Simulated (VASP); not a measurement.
# CdTe (F-43m) in VASP: single point with RPBE

Aim: the single point of CdTe with RPBE.

Everything below comes from runs of VASP 6.6.1. Logs are shortened: lines on timing, memory, paths and dates and some standing lists are left out, and cuts for length are marked.

**1. The cell of the first run**

The structure is cubic, space group F-43m (No. 216). The conventional cell has a = 6.410 Å, b = 6.410 Å, c = 6.410 Å, α = 90.00°, β = 90.00°, γ = 90.00°. Within 3.7 Å of Cd (site symmetry -43m) lie 4 Te at 2.78 Å. Within 3.7 Å of Te (site symmetry -43m) lie 4 Cd at 2.78 Å.

**2. Single point, RPBE**

File INCAR:

```
PREC = Accurate
ENCUT = 520
EDIFF = 1E-7
ISMEAR = 0
SIGMA = 0.1
LREAL = False
LASPH = True
NELM = 60
ALGO = Normal
ISIF = 2
LWAVE = False
LCHARG = False
GGA = RP
NBANDS = 16
```

File KPOINTS:

```
Automatic mesh
0
Gamma
  6 6 6
```

File POSCAR:

```
CdTe
1.0
    0.0000000000      3.2050000000      3.2050000000
    3.2050000000      0.0000000000      3.2050000000
    3.2050000000      3.2050000000      0.0000000000
Cd Te
1 1
Direct
    0.0000000000      0.0000000000      0.0000000000
    0.2500000000      0.2500000000      0.2500000000
```

Potentials or basis: VASP PAW PBE potentials, release 64 (Cd, Te).

Started as:

```
$ cat potpaw_PBE.64/Cd/POTCAR potpaw_PBE.64/Te/POTCAR > POTCAR
$ mpirun -np 1 vasp_std > vasp.out
```

OUTCAR:

```text
PREC = Accurate
   ENCUT = 520
   EDIFF = 1E-7
   ISMEAR = 0
   LREAL = False
   LASPH = True
   NELM = 60
   ISIF = 2
   GGA = RP

 ion  position               nearest neighbor table
   1  0.000  0.000  0.000-   2 2.78   2 2.78   2 2.78   2 2.78
   2  0.250  0.250  0.250-   1 2.78   1 2.78   1 2.78   1 2.78

  LATTYP: Found a face centered cubic cell.
 ALAT       =     6.4100000000

  Lattice vectors:

 A1 = (   0.0000000000,   3.2050000000,   3.2050000000)
 A2 = (   3.2050000000,   0.0000000000,   3.2050000000)
 A3 = (   3.2050000000,   3.2050000000,   0.0000000000)

Analysis of symmetry for initial positions (statically):
=====================================================================
 Subroutine PRICEL returns:
 Original cell was already a primitive cell.

 Routine SETGRP: Setting up the symmetry group for a
 face centered cubic supercell.

 Subroutine GETGRP returns: Found 24 space group operations
 (whereof 24 operations were pure point group operations)
 out of a pool of 48 trial point group operations.

The static configuration has the point symmetry T_d .

Analysis of symmetry for dynamics (positions and initial velocities):
=====================================================================
 Subroutine PRICEL returns:
 Original cell was already a primitive cell.

 Routine SETGRP: Setting up the symmetry group for a
 face centered cubic supercell.

 Subroutine GETGRP returns: Found 24 space group operations
 (whereof 24 operations were pure point group operations)
 out of a pool of 48 trial point group operations.

The dynamic configuration has the point symmetry T_d .

 Subroutine INISYM returns: Found 24 space group operations
 (whereof 24 operations are pure point group operations),
 and found     1 'primitive' translations

----------------------------------------------------------------------------------------

                                     Primitive cell

  volume of cell :      65.8437

  direct lattice vectors                    reciprocal lattice vectors
     0.000000000  3.205000000  3.205000000    -0.156006240  0.156006240  0.156006240
     3.205000000  0.000000000  3.205000000     0.156006240 -0.156006240  0.156006240
     3.205000000  3.205000000  0.000000000     0.156006240  0.156006240 -0.156006240

  length of vectors
     4.532554467  4.532554467  4.532554467     0.270210734  0.270210734  0.270210734

  position of ions in fractional coordinates (direct lattice)
     0.000000000  0.000000000  0.000000000
     0.250000000  0.250000000  0.250000000

  ion indices of the primitive-cell ions
   primitive index   ion index
                 1           1
                 2           2

----------------------------------------------------------------------------------------

 KPOINTS: Automatic mesh

Automatic generation of k-mesh.
 Grid dimensions read from file:
 generate k-points for:    6    6    6

 Generating k-lattice:

  Cartesian coordinates                     Fractional coordinates (reciprocal lattice)
    -0.026001040  0.026001040  0.026001040     0.166666667  0.000000000  0.000000000
     0.026001040 -0.026001040  0.026001040     0.000000000  0.166666667  0.000000000
     0.026001040  0.026001040 -0.026001040     0.000000000  0.000000000  0.166666667

  Length of vectors
     0.045035122  0.045035122  0.045035122

  Shift w.r.t. Gamma in fractional coordinates (k-lattice)
     0.000000000  0.000000000  0.000000000

 Subroutine IBZKPT returns following result:
 ===========================================

 Found     16 irreducible k-points:

 Following reciprocal coordinates:
            Coordinates               Weight
  0.000000  0.000000  0.000000      1.000000
  0.166667  0.000000  0.000000      8.000000
  0.333333  0.000000  0.000000      8.000000
  0.500000  0.000000  0.000000      4.000000
  0.166667  0.166667  0.000000      6.000000
  0.333333  0.166667  0.000000     24.000000
[... 8 lines left out ...]
 -0.333333  0.333333  0.166667     24.000000
 -0.333333  0.500000  0.166667     12.000000
   k-points           NKPTS =     16   k-points in BZ     NKDIM =     16   number of bands    NBANDS=     16
   number of dos      NEDOS =    301   number of ions     NIONS =      2
   total plane-waves  NPLWV =  46656
   dimension x,y,z NGX =    36 NGY =   36 NGZ =   36
   dimension x,y,z NGXF=    72 NGYF=   72 NGZF=   72
   ions per type =               1   1
   NGX,Y,Z   is equivalent  to a cutoff of  13.20, 13.20, 13.20 a.u.
   NGXF,Y,Z  is equivalent  to a cutoff of  26.41, 26.41, 26.41 a.u.
 SYSTEM =  unknown system
   PREC   = accura    normal or accurate (medium, high low for compatibility)
   ISTART =      0    job   : 0-new  1-cont  2-samecut
   ICHARG =      2    charge: 1-file 2-atom 10-const
   ISPIN  =      1    spin polarized calculation?
   LNONCOLLINEAR =      F non collinear calculations
   LSORBIT =      F    spin-orbit coupling
   LASPH  =      T    aspherical Exc in radial PAW
   ENCUT  =  520.0 eV  38.22 Ry    6.18 a.u.   8.43  8.43  8.43*2*pi/ulx,y,z
   NELM   =     60;   NELMIN=  2; NELMDL= -5     # of ELM steps
   EDIFF  = 0.1E-06   stopping-criterion for ELM
   LREAL  =      F    real-space projection
   EDIFFG = 0.1E-05   stopping-criterion for IOM
   NSW    =      0    number of steps for IOM
   IBRION =     -1    ionic relax: 0-MD 1-quasi-New 2-CG
   NFREE  =      0    steps in history (QN), initial steepest desc. (CG)
   ISIF   =      2    stress and relaxation
   ISYM   =      2    0-nonsym 1-usesym 2-fastsym
   POTIM  = 0.5000    time-step for ionic-motion
   TEBEG  =    0.0;   TEEND  =   0.0 temperature during run
   PSTRESS=    0.0 pullay stress
   NELECT =      18.0000    total number of electrons
   NUPDOWN=      -1.0000    fix difference up-down
   EMIN   =  10.00;   EMAX   =-10.00  energy-range for DOS
   EFERMI =   0.00;   METHOD = LEGACY
   ISMEAR =     0;   SIGMA  =   0.10  broadening in eV -4-tet -1-fermi 0-gaus
   EFERMI_NEDOS =   21; number of points for ismear=-14 and -15
   IALGO  =     38    algorithm
   IMIX   =      4    mixing-type and parameters
     AMIX     =   0.40;   BMIX     =  1.00
     AMIX_MAG =   1.60;   BMIX_MAG =  1.00
  volume/ion in A,a.u.               =      32.92       222.17
  Fermi-wavevector in a.u.,A,eV,Ry     =   1.062497  2.007828 15.359610  1.128899
  Thomas-Fermi vector in A             =   2.197950
   LORBIT       =      0    0 simple, 1 ext, 2 COOP (PROOUT), +10 PAW based schemes
   GGA     = RP    functional components
   LHFCALC =     F    Hartree Fock is set to
   AEXX    =    0.0000 exact exchange contribution
   IVDW    =     0    specifies the selected vdW correction
   LEPSILON=     F    determine dielectric tensor
   LRPA    =     F    only Hartree local field effects (RPA)
 non-spin polarized calculation
 Gauss-broadening in eV      SIGMA  =   0.10
  energy-cutoff  :      520.00
  volume of cell :       65.84
 maximum number of plane-waves:      1807
 NGX is ok and might be reduce to    36
   NGX = 17   NGY = 17   NGZ = 17

 number of electron      17.9999995 magnetization

 Free energy of the ion-electron system (eV)
  ---------------------------------------------------
  ext. energy  EPLUGINS =         0.00000000
  ---------------------------------------------------
  free energy    TOTEN  =        -4.01880404 eV

  energy without entropy =       -4.01880404  energy(sigma->0) =       -4.01880404

 E-fermi :   3.2655     XC(G=0):  -8.5196

 val. band max:        2.7698502909   @ k =   0.0000   0.0000   0.0000
 cond. band min:       3.7920460802   @ k =   0.0000   0.0000   0.0000
 fundamental gap:      1.0221957893
 Fermi energy:         3.2655479852

 k-point     1 :       0.0000    0.0000    0.0000
  band No.  band energies     occupation
      1      -8.5542      2.00000
      2      -5.6444      2.00000
      3      -5.6444      2.00000
      4      -5.6444      2.00000
      5      -5.3609      2.00000
      6      -5.3609      2.00000
[... 8 lines left out ...]
     15      12.1821      0.00000
     16      12.1821      0.00000

 k-point     2 :       0.1667    0.0000    0.0000
  band No.  band energies     occupation
      1      -8.4487      2.00000
      2      -5.6241      2.00000
      3      -5.6241      2.00000
      4      -5.5557      2.00000
      5      -5.3622      2.00000
      6      -5.3622      2.00000
[... 8 lines left out ...]
     15      11.3222      0.00000
     16      11.4596      0.00000

 k-point     3 :       0.3333    0.0000    0.0000
  band No.  band energies     occupation
      1      -8.2386      2.00000
      2      -5.5891      2.00000
      3      -5.5891      2.00000
      4      -5.3578      2.00000
      5      -5.3578      2.00000
      6      -5.2523      2.00000
[... 8 lines left out ...]
     15      11.7510      0.00000
     16      11.7510      0.00000

 k-point     4 :       0.5000    0.0000    0.0000
  band No.  band energies     occupation
      1      -8.1364      2.00000
      2      -5.5755      2.00000
      3      -5.5755      2.00000
      4      -5.3509      2.00000
      5      -5.3509      2.00000
      6      -4.9734      2.00000
[... 8 lines left out ...]
     15      13.2072      0.00000
     16      13.2072      0.00000

 k-point     5 :       0.1667    0.1667    0.0000
  band No.  band energies     occupation
      1      -8.4140      2.00000
      2      -5.6034      2.00000
      3      -5.6034      2.00000
      4      -5.5575      2.00000
      5      -5.3695      2.00000
      6      -5.3526      2.00000
[... 8 lines left out ...]
     15      12.2510      0.00000
     16      12.4195      0.00000

 k-point     6 :       0.3333    0.1667    0.0000
  band No.  band energies     occupation
      1      -8.2400      2.00000
      2      -5.5761      2.00000
      3      -5.5636      2.00000
      4      -5.4180      2.00000
      5      -5.3463      2.00000
      6      -5.2796      2.00000
[... 8 lines left out ...]
     15      12.6070      0.00000
     16      12.7696      0.00000

 k-point     7 :       0.5000    0.1667    0.0000
  band No.  band energies     occupation
      1      -8.1053      2.00000
      2      -5.5599      2.00000
      3      -5.5468      2.00000
      4      -5.3786      2.00000
      5      -5.3478      2.00000
      6      -4.9479      2.00000
[... 8 lines left out ...]
     15      13.0327      0.00000
     16      13.2880      0.00000

 k-point     8 :      -0.3333    0.1667    0.0000
  band No.  band energies     occupation
      1      -8.1384      2.00000
      2      -5.5621      2.00000
      3      -5.5609      2.00000
      4      -5.3647      2.00000
      5      -5.3635      2.00000
      6      -5.0423      2.00000
[... 8 lines left out ...]
     15      12.1831      0.00000
     16      13.3506      0.00000

 k-point     9 :      -0.1667    0.1667    0.0000
  band No.  band energies     occupation
      1      -8.3088      2.00000
      2      -5.6008      2.00000
      3      -5.5850      2.00000
      4      -5.4186      2.00000
      5      -5.3715      2.00000
      6      -5.3353      2.00000
[... 8 lines left out ...]
     15      11.9331      0.00000
     16      12.7955      0.00000

 k-point    10 :       0.3333    0.3333    0.0000
  band No.  band energies     occupation
      1      -8.1392      2.00000
      2      -5.5139      2.00000
      3      -5.5139      2.00000
      4      -5.4630      2.00000
      5      -5.3360      2.00000
      6      -5.1521      2.00000
[... 8 lines left out ...]
     15      13.0728      0.00000
     16      15.1473      0.00000

 k-point    11 :       0.5000    0.3333    0.0000
  band No.  band energies     occupation
      1      -8.0420      2.00000
      2      -5.5134      2.00000
      3      -5.4906      2.00000
      4      -5.4331      2.00000
      5      -5.3371      2.00000
      6      -4.8738      2.00000
[... 8 lines left out ...]
     15      13.5559      0.00000
     16      14.5092      0.00000

 k-point    12 :      -0.3333    0.3333    0.0000
  band No.  band energies     occupation
      1      -8.0426      2.00000
      2      -5.5340      2.00000
      3      -5.5119      2.00000
      4      -5.3905      2.00000
      5      -5.3559      2.00000
      6      -4.8060      2.00000
[... 8 lines left out ...]
     15      11.8792      0.00000
     16      15.2585      0.00000

 k-point    13 :       0.5000    0.5000    0.0000
  band No.  band energies     occupation
      1      -8.0099      2.00000
      2      -5.4780      2.00000
      3      -5.4649      2.00000
      4      -5.4649      2.00000
      5      -5.3277      2.00000
      6      -4.8183      2.00000
[... 8 lines left out ...]
     15      13.6132      0.00000
     16      14.5008      0.00000

 k-point    14 :       0.5000    0.3333    0.1667
  band No.  band energies     occupation
      1      -8.1065      2.00000
      2      -5.5396      2.00000
      3      -5.5322      2.00000
      4      -5.4066      2.00000
      5      -5.3472      2.00000
      6      -5.0160      2.00000
[... 8 lines left out ...]
     15      13.2668      0.00000
     16      14.3669      0.00000

 k-point    15 :      -0.3333    0.3333    0.1667
  band No.  band energies     occupation
      1      -8.0426      2.00000
      2      -5.5312      2.00000
      3      -5.5161      2.00000
      4      -5.3871      2.00000
      5      -5.3580      2.00000
      6      -4.8050      2.00000
[... 8 lines left out ...]
     15      13.4999      0.00000
     16      14.1271      0.00000

 k-point    16 :      -0.3333    0.5000    0.1667
  band No.  band energies     occupation
      1      -8.0114      2.00000
      2      -5.5026      2.00000
      3      -5.4984      2.00000
      4      -5.4126      2.00000
      5      -5.3473      2.00000
      6      -4.7501      2.00000
[... 8 lines left out ...]
     15      13.9911      0.00000
     16      14.3746      0.00000

------------------------ aborting loop because EDIFF is reached ----------------------------------------

  FORCE on cell =-STRESS in cart. coord.  units (eV):
  Direction    XX          YY          ZZ          XY          YZ          ZX
  --------------------------------------------------------------------------------------
  -------------------------------------------------------------------------------------
  Total        2.5258849      2.5258849      2.5258849     -0.0000000      0.0000000      0.0000000
  in kB       61.4624741     61.4624741     61.4624741     -0.0000000      0.0000000      0.0000000
  external PRESSURE =      61.4624741 kB  Pullay stress =       0.0000000 kB

 VOLUME and BASIS-vectors are now :
 -----------------------------------------------------------------------------
  energy-cutoff  :      520.00
  volume of cell :       65.84
      direct lattice vectors                 reciprocal lattice vectors
     0.000000000  3.205000000  3.205000000    -0.156006240  0.156006240  0.156006240
     3.205000000  0.000000000  3.205000000     0.156006240 -0.156006240  0.156006240
     3.205000000  3.205000000  0.000000000     0.156006240  0.156006240 -0.156006240

 POSITION                                       TOTAL-FORCE (eV/Angst)
 -----------------------------------------------------------------------------------
      0.00000      0.00000      0.00000        -0.000000     -0.000000     -0.000000
      1.60250      1.60250      1.60250         0.000000      0.000000      0.000000
 -----------------------------------------------------------------------------------
    total drift:                               -0.000000     -0.000000     -0.000000

  FREE ENERGIE OF THE ION-ELECTRON SYSTEM (eV)
  ---------------------------------------------------
  free  energy   TOTEN  =        -4.0188040353 eV

  energy  without entropy=       -4.0188040353  energy(sigma->0) =       -4.01880404
```

It took 18 s on 1 thread of Intel Xeon Platinum 8259CL at 2.50GHz (Skylake/Cascade Lake), shared host; peak memory 0.21 GiB.

Results:

| Property | Result |
| --- | --- |
| Free energy | -4.0188 eV |
| Pressure | 6.1 GPa |
| Band gap on the k mesh | 1.02 eV, direct |

Caveat: the PAW data sets were made with another functional, which shifts forces and pressure a little; spin-orbit coupling is left out, which moves the levels of the heavy elements.
